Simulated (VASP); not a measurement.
# C2H2 on the (1 1 1) face of CuI

Does C2H2 stick to the (1 1 1) face of CuI, and does it stay whole? The molecule starts over a top site, upright. The start is a cell from a database of measured crystal structures.

Main program and level: VASP 6.6.1; PBE with D3(BJ); plane waves and PAW (Cu, I), in the first sound run; inputs show where later runs differ.

The database entry behind the starting cell differs from later determinations by our own check (about 0.15 % long (mineral sample)), so it need not match the best structure at ambient conditions.

## Step 1: The starting structure

The cell holds 16 atoms: 8 Cu and 8 I. Its edges and angles: a = 8.574 Å, b = 8.574 Å, c = 25.698 Å, α = 90.0°, β = 90.0°, γ = 120.0°. It derives from CuI. the (1 1 1) slab of CuI, cut from the database cell. Vacuum lies along c.

## Step 2: Relaxing the slab

The free atoms relax, while those held by selective dynamics keep their cut positions.

Input file INCAR:

```
SYSTEM = CuI
PREC = Normal
ENCUT = 400
EDIFF = 1E-05
NELM = 120
ISMEAR = 0
SIGMA = 0.05
LREAL = Auto
ALGO = Fast
GGA = PE
IVDW = 12
NBANDS = 89
LORBIT = 11
LWAVE = .FALSE.
LCHARG = .FALSE.
NCORE = 4
IBRION = 2
NSW = 40
ISIF = 2
EDIFFG = -0.03
POTIM = 0.4
MAXMIX = 40
IDIPOL = 3
LDIPOL = .TRUE.
DIPOL = 0.5 0.5 0.393
```

Input file POSCAR:

```
CuI
1.0
    8.5743768287      0.0000000000      0.0000000000
   -4.2871884143      7.4256281552      0.0000000000
    0.0000000000      0.0000000000     25.6976933526
Cu I
8 8
Selective dynamics
Direct
    0.5000000000      0.0000000000      0.3074205900  F F F
    0.5000000000      0.5000000000      0.3074205900  F F F
    0.0000000000      0.0000000000      0.3074205900  F F F
    0.0000000000      0.5000000000      0.3074205900  F F F
    0.6666666700      0.8333333300      0.4436380500  T T T
    0.6666666700      0.3333333300      0.4436380500  T T T
    0.1666666700      0.8333333300      0.4436380500  T T T
    0.1666666700      0.3333333300      0.4436380500  T T T
    0.1666666700      0.8333333300      0.3414749500  F F F
    0.1666666700      0.3333333300      0.3414749500  F F F
    0.6666666700      0.8333333300      0.3414749500  F F F
    0.6666666700      0.3333333300      0.3414749500  F F F
    0.3333333300      0.6666666700      0.4776924200  T T T
    0.3333333300      0.1666666700      0.4776924200  T T T
    0.8333333300      0.6666666700      0.4776924200  T T T
    0.8333333300      0.1666666700      0.4776924200  T T T
```

Input file KPOINTS:

```
Automatic mesh
0
Gamma
2 2 1
0 0 0
```

PAW data sets: Cu and I (PBE family, release 64).

On the command line:

```console
$ mpirun -np 4 vasp_std
```

The log of the run:

```text
[banner, memory and clock lines left out]
running    4 mpi-ranks, on    1 nodes
 distrk:  each k-point on    4 cores,    1 groups
 distr:  one band on    4 cores,    1 groups

 POSCAR found type information on POSCAR CuI
 POSCAR found :  2 types and      16 ions
 LDA part: xc-table for (Slater+PW92), standard interpolation
 POSCAR, INCAR and KPOINTS ok, starting setup
 FFT: planning ... GRIDC
 FFT: planning ... GRID_SOFT
 FFT: planning ... GRID
 WAVECAR not read
 entering main loop
       N       E                     dE             d eps       ncg     rms          rms(c)
DAV:   1     0.109073734143E+04    0.10907E+04   -0.40375E+04   356   0.102E+03
DAV:   2     0.118694703720E+03   -0.97204E+03   -0.90376E+03   400   0.286E+02
DAV:   3    -0.331851036390E+02   -0.15188E+03   -0.14949E+03   496   0.127E+02
DAV:   4    -0.440791279063E+02   -0.10894E+02   -0.10832E+02   544   0.421E+01
DAV:   5    -0.442802261433E+02   -0.20110E+00   -0.20085E+00   560   0.607E+00    0.133E+01
RMM:   6    -0.424849401648E+02    0.17953E+01   -0.24521E+01   360   0.362E+01    0.804E+00
RMM:   7    -0.419478738447E+02    0.53707E+00   -0.56926E+00   372   0.194E+01    0.483E+00
RMM:   8    -0.421222195658E+02   -0.17435E+00   -0.25643E+00   459   0.422E+00    0.156E+00
RMM:   9    -0.420506040532E+02    0.71616E-01   -0.29441E-01   367   0.347E+00    0.674E-01
RMM:  10    -0.420568305201E+02   -0.62265E-02   -0.21292E-01   433   0.173E+00    0.383E-01
RMM:  11    -0.420518290665E+02    0.50015E-02   -0.24531E-02   395   0.588E-01    0.230E-01
RMM:  12    -0.420516885609E+02    0.14051E-03   -0.53152E-03   395   0.385E-01    0.117E-01
RMM:  13    -0.420514864717E+02    0.20209E-03   -0.26862E-03   436   0.247E-01    0.526E-02
RMM:  14    -0.420516242359E+02   -0.13776E-03   -0.97918E-04   403   0.139E-01    0.302E-02
RMM:  15    -0.420518374542E+02   -0.21322E-03   -0.42708E-04   370   0.137E-01    0.199E-02
RMM:  16    -0.420522260217E+02   -0.38857E-03   -0.35400E-04   394   0.626E-02    0.148E-02
RMM:  17    -0.420524281471E+02   -0.20213E-03   -0.45572E-05   268   0.332E-02    0.114E-02
RMM:  18    -0.420526150182E+02   -0.18687E-03   -0.50216E-05   282   0.311E-02    0.729E-03
RMM:  19    -0.420526656481E+02   -0.50630E-04   -0.12423E-05   215   0.224E-02    0.430E-03
RMM:  20    -0.420527665328E+02   -0.10088E-03   -0.11234E-05   217   0.149E-02    0.370E-03
RMM:  21    -0.420527801399E+02   -0.13607E-04   -0.58393E-06   212   0.172E-02    0.253E-03
RMM:  22    -0.420528055169E+02   -0.25377E-04   -0.47144E-06   213   0.141E-02    0.339E-03
RMM:  23    -0.420528077579E+02   -0.22410E-05   -0.24589E-06   212   0.124E-02
   1 F= -.45835916E+02 E0= -.45835916E+02  d E =-.458359E+02
 curvature:   0.00 expect dE= 0.000E+00 dE for cont linesearch  0.000E+00
 trial: gam= 0.00000 g(F)=  0.288E-01 g(S)=  0.000E+00 ort = 0.000E+00 (trialstep = 0.100E+01)
 search vector abs. value=  0.288E-01
 bond charge predicted
       N       E                     dE             d eps       ncg     rms          rms(c)
DAV:   1    -0.420703978363E+02   -0.17592E-01   -0.39680E+00   408   0.562E+00    0.439E-01
RMM:   2    -0.420813487859E+02   -0.10951E-01   -0.82734E-02   410   0.144E+00    0.567E-01
RMM:   3    -0.420777777925E+02    0.35710E-02   -0.48249E-02   358   0.167E+00    0.183E-01
RMM:   4    -0.420768917892E+02    0.88600E-03   -0.10576E-02   423   0.420E-01    0.155E-01
RMM:   5    -0.420767934853E+02    0.98304E-04   -0.15696E-03   414   0.180E-01    0.109E-01
RMM:   6    -0.420777304060E+02   -0.93692E-03   -0.10521E-03   363   0.165E-01    0.624E-02
RMM:   7    -0.420780274672E+02   -0.29706E-03   -0.13675E-03   408   0.137E-01    0.288E-02
RMM:   8    -0.420780268545E+02    0.61275E-06   -0.16196E-04   338   0.554E-02    0.204E-02
RMM:   9    -0.420780264367E+02    0.41781E-06   -0.69135E-05   306   0.338E-02
   2 F= -.45862791E+02 E0= -.45862791E+02  d E =-.268754E-01
[...]
3 F= -.45918118E+02 E0= -.45918118E+02  d E =-.822022E-01
[...]
4 F= -.45934441E+02 E0= -.45934441E+02  d E =-.985248E-01
 curvature:   2.06 expect dE= 0.379E-02 dE for cont linesearch  0.369E-02
 ZBRENT: bracketing found
 ZBRENT: interpolating
 opt :   7.6915  next Energy=   -45.942751 (dE=-0.107E+00)
 bond charge predicted
       N       E                     dE             d eps       ncg     rms          rms(c)
DAV:   1    -0.420956704811E+02    0.39832E-01   -0.21186E+01   375   0.133E+01    0.783E-01
RMM:   2    -0.421362120540E+02   -0.40542E-01   -0.46430E-01   416   0.316E+00    0.513E-01
RMM:   3    -0.421456803161E+02   -0.94683E-02   -0.10143E-01   438   0.124E+00    0.295E-01
RMM:   4    -0.421459452625E+02   -0.26495E-03   -0.70967E-03   409   0.422E-01    0.212E-01
RMM:   5    -0.421462565129E+02   -0.31125E-03   -0.20532E-03   413   0.156E-01    0.164E-01
RMM:   6    -0.421462365166E+02    0.19996E-04   -0.31803E-04   391   0.853E-02    0.128E-01
RMM:   7    -0.421462016040E+02    0.34913E-04   -0.13752E-04   320   0.477E-02    0.971E-02
RMM:   8    -0.421461514510E+02    0.50153E-04   -0.90556E-05   312   0.506E-02    0.684E-02
RMM:   9    -0.421461397543E+02    0.11697E-04   -0.91745E-05   309   0.350E-02    0.462E-02
RMM:  10    -0.421461501420E+02   -0.10388E-04   -0.15604E-05   228   0.148E-02    0.372E-02
RMM:  11    -0.421461544120E+02   -0.42700E-05   -0.77591E-06   213   0.143E-02
   5 F= -.45941585E+02 E0= -.45941585E+02  d E =-.105669E+00
 curvature:  -4.62 expect dE=-0.157E-03 dE for cont linesearch -0.115E-03
 trial: gam=-0.02823 g(F)=  0.340E-04 g(S)=  0.000E+00 ort = 0.848E-03 (trialstep = 0.234E+01)
 search vector abs. value=  0.911E-05
 reached required accuracy - stopping structural energy minimisation
```

The job ended after 73 s (4 MPI ranks of Intel Xeon 6975P-C (Granite Rapids), shared host; peak memory 1.1 GiB; 4.8 min of CPU time).

The logs omit lines about the potential files and the build; timing stands in the text.

From OUTCAR (step 2):

```text
ion  position               nearest neighbor table
   1  0.500  0.000  0.307-  12 2.63   9 2.63  11 2.63
   2  0.500  0.500  0.307-  11 2.63  10 2.63  12 2.63
   3  0.000  0.000  0.307-  10 2.63  11 2.63   9 2.63
   4  0.000  0.500  0.307-   9 2.63  12 2.63  10 2.63
   5  0.667  0.833  0.444-  15 2.63  11 2.63  16 2.63  13 2.63
   6  0.667  0.333  0.444-  16 2.63  12 2.63  15 2.63  14 2.63
   7  0.167  0.833  0.444-  13 2.63   9 2.63  14 2.63  15 2.63
   8  0.167  0.333  0.444-  14 2.63  10 2.63  13 2.63  16 2.63
   9  0.167  0.833  0.341-   4 2.63   1 2.63   3 2.63   7 2.63
  10  0.167  0.333  0.341-   3 2.63   2 2.63   4 2.63   8 2.63
  11  0.667  0.833  0.341-   2 2.63   3 2.63   1 2.63   5 2.63
  12  0.667  0.333  0.341-   1 2.63   4 2.63   2 2.63   6 2.63
  13  0.333  0.667  0.478-   7 2.63   8 2.63   5 2.63
  14  0.333  0.167  0.478-   8 2.63   7 2.63   6 2.63
  15  0.833  0.667  0.478-   5 2.63   6 2.63   7 2.63
  16  0.833  0.167  0.478-   6 2.63   5 2.63   8 2.63

  LATTYP: Found a hexagonal cell.
 ALAT       =     8.5743768287
 C/A-ratio  =     2.9970333548

 Subroutine GETGRP returns: Found  6 space group operations
 (whereof  6 operations were pure point group operations)

The static configuration has the point symmetry C_3v.

 Found      2 irreducible k-points:

   k-points           NKPTS =      2   k-points in BZ     NKDIM =      2   number of bands    NBANDS=     89

   dimension x,y,z NGX =    42 NGY =   42 NGZ =  126
   dimension x,y,z NGXF=    84 NGYF=   84 NGZF=  252

   ENCUT  =  400.0 eV  29.40 Ry    5.42 a.u.  13.98 13.98 41.91*2*pi/ulx,y,z

   NELECT =     144.0000    total number of electrons

 k-points in reciprocal lattice and weights: Automatic mesh
   0.00000000  0.00000000  0.00000000       0.250
   0.50000000 -0.00000000  0.00000000       0.750

 Edisp (eV)   -3.79894

 dipolmoment           0.000000      0.000000      0.597385 electrons x Angstroem

 average (electrostatic) potential at core
       1 -72.6848       2 -72.6848       3 -72.6848       4 -72.6848       5 -72.0819
       6 -72.0819       7 -72.0819       8 -72.0819       9 -99.2039      10 -99.2039
      11 -99.2039      12 -99.2039      13 -97.9751      14 -97.9751      15 -97.9751
      16 -97.9751

 E-fermi :  -1.5313

 k-point     1 :       0.0000    0.0000    0.0000
  band No.  band energies     occupation
    ...
     68      -2.8168      2.00000
     69      -2.7346      2.00000
     70      -2.7346      2.00000
     71      -1.7821      2.00000
     72      -1.7821      2.00000
     73      -1.0474      0.00000
     74      -0.4014      0.00000
     75      -0.4014      0.00000
     76      -0.4014      0.00000
     77       0.3008      0.00000
    ...

 k-point     2 :       0.5000   -0.0000    0.0000
  band No.  band energies     occupation
    ...
     68      -2.7591      2.00000
     69      -2.7440      2.00000
     70      -2.7440      2.00000
     71      -2.3387      2.00000
     72      -2.3387      2.00000
     73      -0.5096      0.00000
     74      -0.5096      0.00000
     75      -0.1863      0.00000
     76      -0.1863      0.00000
     77       1.1593      0.00000
    ...

 Edisp (eV)   -3.79543

  Total      -4.62075    -4.62075    -2.81693    -0.00000     0.00000    -0.00000
  in kB      -4.52473    -4.52473    -2.75839    -0.00000     0.00000    -0.00000
  external pressure =       -3.94 kB  Pullay stress =        0.00 kB

  energy-cutoff  :      400.00
  volume of cell :     1636.18
      direct lattice vectors                 reciprocal lattice vectors
     8.574376829  0.000000000  0.000000000     0.116626551  0.067334371  0.000000000
    -4.287188414  7.425628155  0.000000000     0.000000000  0.134668742  0.000000000
     0.000000000  0.000000000 25.697693353     0.000000000  0.000000000  0.038913998

 POSITION                                       TOTAL-FORCE (eV/Angst)
 -----------------------------------------------------------------------------------
      4.28719      0.00000      7.90000        -0.000000     -0.000000      0.802716
      2.14359      3.71281      7.90000         0.000000     -0.000000      0.802716
      0.00000      0.00000      7.90000        -0.000000     -0.000000      0.802716
     -2.14359      3.71281      7.90000         0.000000     -0.000000      0.802716
      2.14359      6.18802     11.49631         0.000000      0.000000      0.014591
      4.28719      2.47521     11.49631         0.000000      0.000000      0.014591
     -2.14359      6.18802     11.49631         0.000000      0.000000      0.014591
      0.00000      2.47521     11.49631        -0.000000      0.000000      0.014591
     -2.14359      6.18802      8.77512         0.000000     -0.000000     -0.814578
      0.00000      2.47521      8.77512        -0.000000     -0.000000     -0.814578
      2.14359      6.18802      8.77512        -0.000000     -0.000000     -0.814578
      4.28719      2.47521      8.77512         0.000000     -0.000000     -0.814578
     -0.00000      4.95042     12.19026        -0.000000     -0.000000     -0.002729
      2.14359      1.23760     12.19026        -0.000000      0.000000     -0.002729
      4.28719      4.95042     12.19026         0.000000     -0.000000     -0.002729
      6.43078      1.23760     12.19026         0.000000      0.000000     -0.002729
 -----------------------------------------------------------------------------------
    total drift:                               -0.000099      0.000141     -0.023213

  FREE ENERGIE OF THE ION-ELECTRON SYSTEM (eV)
  ---------------------------------------------------
  free  energy   TOTEN  =       -45.9415852706 eV

  energy  without entropy=      -45.9415852706  energy(sigma->0) =      -45.94158527

 reached required accuracy - stopping structural energy minimisation

 vacuum level on the upper side and lower side of the slab         3.260         1.564

 total charge
# of ion       s       p       d       tot
------------------------------------------
    1        0.320   0.197   9.352   9.869
    2        0.320   0.197   9.352   9.869
    3        0.320   0.197   9.352   9.869
    4        0.320   0.197   9.352   9.869
    5        0.341   0.274   9.319   9.934
    6        0.341   0.274   9.319   9.934
    7        0.341   0.274   9.319   9.934
    8        0.341   0.274   9.319   9.934
    9        1.501   2.732   0.051   4.284
   10        1.501   2.732   0.051   4.284
   11        1.501   2.732   0.051   4.284
   12        1.501   2.732   0.051   4.284
   13        1.492   2.784   0.042   4.319
   14        1.492   2.784   0.042   4.319
   15        1.492   2.784   0.042   4.319
   16        1.492   2.784   0.042   4.319
--------------------------------------------------
tot         14.617  23.948  75.057 113.622
```

The gap is read on the k-mesh alone, so it is an upper bound where the band edges lie off the mesh. The run keeps the 6 symmetry operations of its start, so it cannot find a distortion of lower symmetry.

The steps of the relaxation:

```csv
step,energy less that of the first step (eV),largest force (eV/Å)
1,0.0000,0.3229
2,-0.0269,0.2714
3,-0.0822,0.1244
4,-0.0985,0.0850
5,-0.1057,0.0146
```

The atoms that moved most (Å):

```csv
atom,dx,dy,dz,length
Cu8,0.000,0.000,0.096,0.096
Cu7,0.000,0.000,0.096,0.096
Cu6,0.000,0.000,0.096,0.096
Cu5,0.000,0.000,0.096,0.096
I13,0.000,0.000,-0.085,0.085
I14,0.000,0.000,-0.085,0.085
I15,0.000,0.000,-0.085,0.085
I16,0.000,0.000,-0.085,0.085
```

The relaxed structure:

```cif
data_structure
_symmetry_space_group_name_H-M 'P 1'
_symmetry_Int_Tables_number 1
_cell_length_a 8.5744
_cell_length_b 8.5744
_cell_length_c 25.6977
_cell_angle_alpha 90.000
_cell_angle_beta 90.000
_cell_angle_gamma 120.000
_cell_volume 1636.18
loop_
_atom_site_label
_atom_site_type_symbol
_atom_site_fract_x
_atom_site_fract_y
_atom_site_fract_z
_atom_site_occupancy
Cu1 Cu 0.50000 0.00000 0.30742 1
Cu2 Cu 0.50000 0.50000 0.30742 1
Cu3 Cu 0.00000 0.00000 0.30742 1
Cu4 Cu 0.00000 0.50000 0.30742 1
Cu5 Cu 0.66667 0.83333 0.44737 1
Cu6 Cu 0.66667 0.33333 0.44737 1
Cu7 Cu 0.16667 0.83333 0.44737 1
Cu8 Cu 0.16667 0.33333 0.44737 1
I9 I 0.16667 0.83333 0.34147 1
I10 I 0.16667 0.33333 0.34147 1
I11 I 0.66667 0.83333 0.34147 1
I12 I 0.66667 0.33333 0.34147 1
I13 I 0.33333 0.66667 0.47437 1
I14 I 0.33333 0.16667 0.47437 1
I15 I 0.83333 0.66667 0.47437 1
I16 I 0.83333 0.16667 0.47437 1
```

A gap read on the k-mesh alone can miss the band edges.

Numbers from this step:

| Property | Result |
| --- | --- |
| electronic cycles | 70 |
| electrons | 144 |
| free energy (TOTEN) | -45.94 eV |
| Fermi energy | -1.531 eV |
| metallic | no |
| dipole moment | 0, 0, 0.5974 e·Å |
| gap on the k-mesh | 0.7347 eV |
| least direct gap on the k-mesh | 0.7347 eV |

The run ended after 5 ionic steps, 0.106 eV below its first step, once the forces on the free atoms met EDIFFG = -0.03.

VASP counts the dipole in electrons times Å, so a positive number points the physical dipole along −c.

[end of part 1 of 5]

[Lines on the potential files, build, host, timing and source positions are cut from VASP's logs without a mark.]

[Logs are printed without paths, hosts, clocks, repeated set-up lines and the standing remarks that a program may print on its own settings, such as how far it seeks lower states.]

[Hosts, paths, dates, database ids (printed as entryN), source tags and the programs' standing remarks are cut or masked in the printed files.]

[Runs that stopped without an error message from VASP are left out.]

[In band tables of VASP the shares of atoms and orbitals are scaled to a sum of 1 inside the atoms' spheres.]
